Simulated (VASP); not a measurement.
Consider the following.

```
CELL_PARAMETERS angstrom
      3.11627     0.00000     0.00000
      0.00000     3.11627     0.00000
      0.00000     0.00000     3.11627
ATOMIC_POSITIONS crystal
  Zn 0.50000 0.50000 0.50000
  Au 0.00000 0.00000 0.00000
```

Level of theory: MS2 meta-GGA, VASP's PBE PAW potentials (set 64) (plane waves; VASP 6.6.1). Run with 520 eV cut-off, 12×12×12 Γ-centred mesh, first-order Methfessel-Paxton smearing of 0.10 eV, potentials Zn Au.

Q: Give the energy at these volumes per atom, relative to the lowest: 14.25, 14.71, 15.16, 15.62, 16.07 Å³.

A: 31.7, 7.4, 0.0, 8.3, 27.2 meV/atom. A third-order Birch-Murnaghan fit gives B0 = 171 GPa and B0′ = 6.1.

Measured: bulk modulus 131 GPa (computed value off by +30.2 %), as given by Niraj K. Nepal et al., Physical Review B (2020), arXiv:2007.11150. The calculation is for a static lattice, while the measured bulk modulus holds thermal and zero-point effects, which are part of the difference.

The compound is AuZn in the CsCl type structure. It was relaxed first.
